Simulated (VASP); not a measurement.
# GeB18N17 (a cell with a defect) in VASP: notebook

The runs below take GeB18N17 (a cell with a defect) through electric field gradients, with PBE.

Everything below comes from runs of VASP 6.6.1. Logs are shortened: lines on timing, memory, paths and dates and some standing lists are left out, and cuts for length are marked.

### 1 Starting point

The cell holds a defect, 36 atoms: a = 7.505 Å, b = 7.505 Å, c = 7.369 Å, α = 90.00°, β = 90.00°, γ = 120.00°.

### 2 Electric field gradients, PBE

INCAR reads:

```
  PREC = Accurate
  ENCUT = 520
  EDIFF = 1E-8
  ISMEAR = -1
  SIGMA = 0.01
  LREAL = Auto
  LASPH = True
  NELM = 100
  ALGO = Fast
  ISIF = 2
  LWAVE = False
  LCHARG = False
  GGA = PE
  LEFG = True
  NELECT = 154.0
  NBANDS = 100
```

KPOINTS reads:

```
regular mesh
0
Gamma
  3 3 3
```

POSCAR reads:

```
GeB18N17
1.0
    7.5049186035      0.0000000000      0.0000000000
   -3.7524593018      6.4994501639      0.0000000000
    0.0000000000      0.0000000000      7.3693201700
B Ge N
18 1 17
Direct
    0.2222222222      0.1111111111      0.7500000000
    0.2222222222      0.4444444444      0.7500000000
    0.2222222222      0.7777777778      0.7500000000
    0.5555555556      0.1111111111      0.7500000000
    0.5555555556      0.4444444444      0.7500000000
    0.5555555556      0.7777777778      0.7500000000
    0.8888888889      0.1111111111      0.7500000000
    0.8888888889      0.4444444444      0.7500000000
    0.8888888889      0.7777777778      0.7500000000
    0.1111111111      0.2222222222      0.2500000000
    0.1111111111      0.5555555556      0.2500000000
    0.1111111111      0.8888888889      0.2500000000
    0.4444444444      0.2222222222      0.2500000000
    0.4444444444      0.5555555556      0.2500000000
    0.4444444444      0.8888888889      0.2500000000
    0.7777777778      0.2222222222      0.2500000000
    0.7777777778      0.5555555556      0.2500000000
    0.7777777778      0.8888888889      0.2500000000
    0.0000000000      0.0000000000      0.7500000000
    0.0000000000      0.3333333333      0.7500000000
    0.0000000000      0.6666666667      0.7500000000
    0.3333333333      0.0000000000      0.7500000000
    0.3333333333      0.3333333333      0.7500000000
    0.3333333333      0.6666666667      0.7500000000
    0.6666666667      0.0000000000      0.7500000000
    0.6666666667      0.3333333333      0.7500000000
    0.6666666667      0.6666666667      0.7500000000
    0.0000000000      0.0000000000      0.2500000000
    0.0000000000      0.3333333333      0.2500000000
    0.0000000000      0.6666666667      0.2500000000
    0.3333333333      0.0000000000      0.2500000000
    0.3333333333      0.3333333333      0.2500000000
    0.3333333333      0.6666666667      0.2500000000
    0.6666666667      0.0000000000      0.2500000000
    0.6666666667      0.3333333333      0.2500000000
    0.6666666667      0.6666666667      0.2500000000
```

Potentials or basis: VASP PAW PBE potentials, release 64 (B, Ge_d, N).

The run is started by

```bash
$ cat potpaw_PBE.64/B/POTCAR potpaw_PBE.64/Ge_d/POTCAR potpaw_PBE.64/N/POTCAR > POTCAR
$ mpirun -np 1 vasp_std > vasp.out
```

OUTCAR:

```text
PREC = Accurate
   ENCUT = 520
   EDIFF = 1E-8
   ISMEAR = -1
   LREAL = Auto
   LASPH = True
   NELM = 100
   ISIF = 2
   GGA = PE
   NELECT = 154.0

 ion  position               nearest neighbor table
   1  0.222  0.111  0.750-  23 1.44  19 1.44  22 1.44
   2  0.222  0.444  0.750-  20 1.44  23 1.44  24 1.44
   3  0.222  0.778  0.750-  22 1.44  21 1.44  24 1.44
   4  0.556  0.111  0.750-  26 1.44  25 1.44  22 1.44
   5  0.556  0.444  0.750-  26 1.44  27 1.44  23 1.44
   6  0.556  0.778  0.750-  25 1.44  27 1.44  24 1.44
[... 28 lines left out ...]
  35  0.667  0.333  0.250-  16 1.44  17 1.44  13 1.44
  36  0.667  0.667  0.250-  18 1.44  17 1.44  14 1.44

  LATTYP: Found a hexagonal cell.
 ALAT       =     7.5049186035
 C/A-ratio  =     0.9819320581

  Lattice vectors:

 A1 = (   7.5049186035,   0.0000000000,   0.0000000000)
 A2 = (  -3.7524593018,   6.4994501639,   0.0000000000)
 A3 = (   0.0000000000,   0.0000000000,   7.3693201700)

Analysis of symmetry for initial positions (statically):
=====================================================================
 Subroutine PRICEL returns:
 Original cell was already a primitive cell.

 Routine SETGRP: Setting up the symmetry group for a
 hexagonal supercell.

 Subroutine GETGRP returns: Found 12 space group operations
 (whereof  6 operations were pure point group operations)
 out of a pool of 24 trial point group operations.

The static configuration has the point symmetry C_3v.
 The point group associated with its full space group is D_3h.

Analysis of symmetry for dynamics (positions and initial velocities):
=====================================================================
 Subroutine PRICEL returns:
 Original cell was already a primitive cell.

 Routine SETGRP: Setting up the symmetry group for a
 hexagonal supercell.

 Subroutine GETGRP returns: Found 12 space group operations
 (whereof  6 operations were pure point group operations)
 out of a pool of 24 trial point group operations.

The dynamic configuration has the point symmetry C_3v.
 The point group associated with its full space group is D_3h.

 Subroutine INISYM returns: Found 12 space group operations
 (whereof  6 operations are pure point group operations),
 and found     1 'primitive' translations

----------------------------------------------------------------------------------------

                                     Primitive cell

  volume of cell :     359.4596

  direct lattice vectors                    reciprocal lattice vectors
     7.504918604  0.000000000  0.000000000     0.133245949  0.076929584  0.000000000
    -3.752459302  6.499450164  0.000000000     0.000000000  0.153859169  0.000000000
     0.000000000  0.000000000  7.369320170     0.000000000  0.000000000  0.135697727

  length of vectors
     7.504918604  7.504918603  7.369320170     0.153859169  0.153859169  0.135697727

  position of ions in fractional coordinates (direct lattice)
     0.222222222  0.111111111  0.750000000
     0.222222222  0.444444444  0.750000000
     0.222222222  0.777777778  0.750000000
     0.555555556  0.111111111  0.750000000
     0.555555556  0.444444444  0.750000000
     0.555555556  0.777777778  0.750000000
[... 28 lines left out ...]
     0.666666667  0.333333333  0.250000000
     0.666666667  0.666666667  0.250000000

  ion indices of the primitive-cell ions
   primitive index   ion index
                 1           1
                 2           2
                 3           3
                 4           4
                 5           5
                 6           6
[... 28 lines left out ...]
                35          35
                36          36

----------------------------------------------------------------------------------------

 KPOINTS: regular mesh

Automatic generation of k-mesh.
 Grid dimensions read from file:
[... 50 lines left out ...]
   IBRION =     -1    ionic relax: 0-MD 1-quasi-New 2-CG
   NFREE  =      0    steps in history (QN), initial steepest desc. (CG)
   ISIF   =      2    stress and relaxation
   ISYM   =      2    0-nonsym 1-usesym 2-fastsym
   POTIM  = 0.5000    time-step for ionic-motion
   TEBEG  =    0.0;   TEEND  =   0.0 temperature during run
   PSTRESS=    0.0 pullay stress
   NELECT =     154.0000    total number of electrons
   NUPDOWN=      -1.0000    fix difference up-down
   EMIN   =  10.00;   EMAX   =-10.00  energy-range for DOS
   EFERMI =   0.00;   METHOD = LEGACY
   ISMEAR =    -1;   SIGMA  =   0.01  broadening in eV -4-tet -1-fermi 0-gaus
   EFERMI_NEDOS =   21; number of points for ismear=-14 and -15
   IALGO  =     68    algorithm
   IMIX   =      4    mixing-type and parameters
     AMIX     =   0.40;   BMIX     =  1.00
     AMIX_MAG =   1.60;   BMIX_MAG =  1.00
  volume/ion in A,a.u.               =       9.98        67.38
  Fermi-wavevector in a.u.,A,eV,Ry     =   1.234142  2.332190 20.723115  1.523106
  Thomas-Fermi vector in A             =   2.368844
   LORBIT       =      0    0 simple, 1 ext, 2 COOP (PROOUT), +10 PAW based schemes
   GGA     = PE    functional components
   LHFCALC =     F    Hartree Fock is set to
   AEXX    =    0.0000 exact exchange contribution
   IVDW    =     0    specifies the selected vdW correction
   LEPSILON=     F    determine dielectric tensor
   LRPA    =     F    only Hartree local field effects (RPA)
 non-spin polarized calculation
 RMM-DIIS sequential band-by-band and
  energy-cutoff  :      520.00
  volume of cell :      359.46
 maximum number of plane-waves:      9684
 NGX is ok and might be reduce to    56
   NGX = 27   NGY = 27   NGZ = 27

 number of electron     153.9999983 magnetization

 Free energy of the ion-electron system (eV)
  ---------------------------------------------------
  ext. energy  EPLUGINS =         0.00000000
  ---------------------------------------------------
  free energy    TOTEN  =      -286.36017778 eV

  energy without entropy =     -286.36017778  energy(sigma->0) =     -286.36017778

 E-fermi :   3.9922     XC(G=0):  -9.5787

 val. band max:        3.6763606366   @ k =   0.0000   0.0000   0.0000
 cond. band min:       5.6666326727   @ k =   0.3333   0.3333   0.0000
 fundamental gap:      1.9902720361
 Fermi energy:         3.9921547648

 k-point     1 :       0.0000    0.0000    0.0000
  band No.  band energies     occupation
      1     -19.8682      2.00000
      2     -19.8682      2.00000
      3     -19.4028      2.00000
      4     -19.2054      2.00000
      5     -19.2054      2.00000
      6     -16.5662      2.00000
[... 541 lines left out ...]
     88       8.2886      0.00000
     89       8.4325      0.00000
 [bands above 89 left out]

------------------------ aborting loop because EDIFF is reached ----------------------------------------

  FORCE on cell =-STRESS in cart. coord.  units (eV):
  Direction    XX          YY          ZZ          XY          YZ          ZX
  --------------------------------------------------------------------------------------
  -------------------------------------------------------------------------------------
  Total       86.8834119     86.8834119     10.5170120     -0.0000000      0.0000000      0.0000000
  in kB      387.2553443    387.2553443     46.8762565     -0.0000000      0.0000000      0.0000000
  external PRESSURE =     273.7956484 kB  Pullay stress =       0.0000000 kB

 VOLUME and BASIS-vectors are now :
 -----------------------------------------------------------------------------
  energy-cutoff  :      520.00
  volume of cell :      359.46
      direct lattice vectors                 reciprocal lattice vectors
     7.504918604  0.000000000  0.000000000     0.133245949  0.076929584  0.000000000
    -3.752459302  6.499450164  0.000000000     0.000000000  0.153859169  0.000000000
     0.000000000  0.000000000  7.369320170     0.000000000  0.000000000  0.135697727

 POSITION                                       TOTAL-FORCE (eV/Angst)
 -----------------------------------------------------------------------------------
      1.25082      0.72216      5.52699        22.008889     12.706838      0.000000
     -0.00000      2.88864      5.52699         0.000000     -0.175386      0.000000
     -1.25082      5.05513      5.52699        -0.151889      0.087693      0.000000
      3.75246      0.72216      5.52699         0.000000     -0.621985     -0.000000
      2.50164      2.88864      5.52699        -0.538655      0.310992      0.000000
      1.25082      5.05513      5.52699         0.151889      0.087693      0.000000
[... 28 lines left out ...]
      3.75246      2.16648      1.84233        -0.000000     -0.000000      0.000000
      2.50164      4.33297      1.84233        -0.023833     -0.053008      0.000000
 -----------------------------------------------------------------------------------
    total drift:                               -0.000007      0.000004      0.000000

  FREE ENERGIE OF THE ION-ELECTRON SYSTEM (eV)
  ---------------------------------------------------
  free  energy   TOTEN  =      -286.3601777773 eV

  energy  without entropy=     -286.3601777773  energy(sigma->0) =     -286.36017778

 Electric field gradients (V/A^2)
---------------------------------------------------------------------
 ion       V_xx      V_yy      V_zz      V_xy      V_xz      V_yz
---------------------------------------------------------------------
   1     -22.680   -10.166    32.845   -10.836     0.000    -0.000
   2     -17.022   -15.757    32.779    -0.000     0.000     0.000
   3     -16.073   -16.706    32.779    -0.548     0.000     0.000
   4     -17.977   -16.811    34.788     0.000    -0.000     0.000
   5     -17.103   -17.686    34.789    -0.505    -0.000    -0.000
   6     -16.073   -16.706    32.779     0.548    -0.000    -0.000
[... 28 lines left out ...]
  35      -0.269    -0.269     0.537    -0.000     0.000    -0.000
  36       0.166    -0.398     0.232    -0.153    -0.000    -0.000
---------------------------------------------------------------------

 Electric field gradients after diagonalization (V/A^2)
 (convention: |V_zz| > |V_xx| > |V_yy|)
----------------------------------------------------------------------
 ion       V_xx      V_yy      V_zz     asymmetry (V_yy - V_xx)/ V_zz
----------------------------------------------------------------------
   1     -28.936    -3.910    32.845       0.762
   2     -17.022   -15.757    32.779       0.039
   3     -17.023   -15.756    32.779       0.039
   4     -17.977   -16.811    34.788       0.034
   5     -17.978   -16.811    34.789       0.034
   6     -17.022   -15.757    32.779       0.039
[... 28 lines left out ...]
  35      -0.269    -0.269     0.537       0.000
  36       0.232     0.205    -0.437       0.063
----------------------------------------------------------------------

           NMR quadrupolar parameters

 Cq : quadrupolar parameter    Cq=e*Q*V_zz/h
 eta: asymmetry parameters     (V_yy - V_xx)/ V_zz
 Q  : nuclear electric quadrupole moment in mb (millibarn)
----------------------------------------------------------------------
 ion       Cq(MHz)       eta       Q (mb)
----------------------------------------------------------------------
   1       0.079       0.762       1.000
   2       0.079       0.039       1.000
   3       0.079       0.039       1.000
   4       0.084       0.034       1.000
   5       0.084       0.034       1.000
   6       0.079       0.039       1.000
[... 28 lines left out ...]
  35       0.001       0.000       1.000
  36      -0.001       0.063       1.000
----------------------------------------------------------------------
```

Run time: 5.2 min. Hardware: 1 thread of Intel Xeon Platinum 8488C (Sapphire Rapids), shared host; peak memory 0.48 GiB.

What came out:

```yaml
Free_energy: -286.3602 eV
Largest_force: 25.414 eV/Å
Band_gap_on_the_k_mesh: 1.99 eV, indirect (least direct gap 2.13 eV)
```

Forces in eV/Å, atoms in the order of the input:
```
B    22.009  12.707   0.000
B     0.000  -0.175   0.000
B    -0.152   0.088   0.000
B     0.000  -0.622   0.000
B    -0.539   0.311   0.000
B     0.152   0.088   0.000
B   -22.009  12.707   0.000
B     0.539   0.311   0.000
B     0.000 -25.414   0.000
B     0.000  -0.173   0.000
B    -0.043  -0.025   0.000
B    -0.150   0.087   0.000
B    -0.068  -0.039   0.000
B     0.043  -0.025   0.000
B     0.000   0.050   0.000
B     0.068  -0.039   0.000
B     0.000   0.078   0.000
B     0.150   0.087   0.000
Ge    0.000   0.000   0.000
N    -1.177   1.427   0.000
N     0.648  -1.733   0.000
N     1.824   0.305   0.000
N     1.177   1.427   0.000
N     0.000   0.000   0.000
N    -1.824   0.305   0.000
N     0.000   0.000   0.000
N    -0.648  -1.733   0.000
N     0.000   0.000   0.000
N    -0.034   0.047   0.000
N     0.024  -0.053   0.000
N     0.058   0.006   0.000
N     0.034   0.047   0.000
N     0.000   0.000   0.000
N    -0.058   0.006   0.000
N     0.000   0.000   0.000
N    -0.024  -0.053   0.000
```

Levels at points of the mesh, in eV from the valence-band top:
```tsv
k point	band 74	band 75	band 76	band 77	band 78	band 79	band 80	band 81
(0.00, 0.00, 0.00)	-1.30	-0.27	-0.27	0.00	2.13	2.13	2.70	3.05
```

Electric field gradients, principal values (V/Å²):
```tsv
atom	Vxx	Vyy	Vzz
1 B	-3.910	-28.936	32.845
2 B	-15.757	-17.022	32.779
3 B	-15.756	-17.023	32.779
4 B	-16.811	-17.977	34.788
5 B	-16.811	-17.978	34.789
6 B	-15.757	-17.022	32.779
7 B	-3.912	-28.937	32.848
8 B	-16.811	-17.977	34.788
9 B	-3.910	-28.936	32.845
10 B	-17.140	-17.666	34.806
11 B	-17.229	-17.393	34.622
12 B	-17.140	-17.666	34.806
13 B	-17.206	-17.401	34.607
14 B	-17.229	-17.393	34.622
15 B	-17.229	-17.393	34.622
16 B	-17.206	-17.401	34.607
17 B	-17.206	-17.401	34.607
18 B	-17.140	-17.666	34.806
19 Ge	-311.595	-311.608	623.203
20 N	0.456	12.162	-12.618
21 N	0.455	12.162	-12.617
22 N	0.455	12.162	-12.617
23 N	0.457	12.161	-12.618
24 N	-2.545	-2.545	5.090
25 N	0.456	12.162	-12.618
26 N	-2.127	-2.128	4.255
27 N	0.457	12.161	-12.618
28 N	0.959	0.965	-1.924
29 N	0.202	0.233	-0.435
30 N	0.204	0.233	-0.437
31 N	0.204	0.233	-0.437
32 N	0.205	0.232	-0.437
33 N	-0.156	-0.156	0.312
34 N	0.202	0.233	-0.435
35 N	-0.269	-0.269	0.537
36 N	0.205	0.232	-0.437
```

Caveat: the cell carries a net charge on a neutralising background, which shifts energy and pressure; the cell is charged against a uniform background, so pressure and absolute levels hang on convention.

(Part 1 of 2 ends here.)
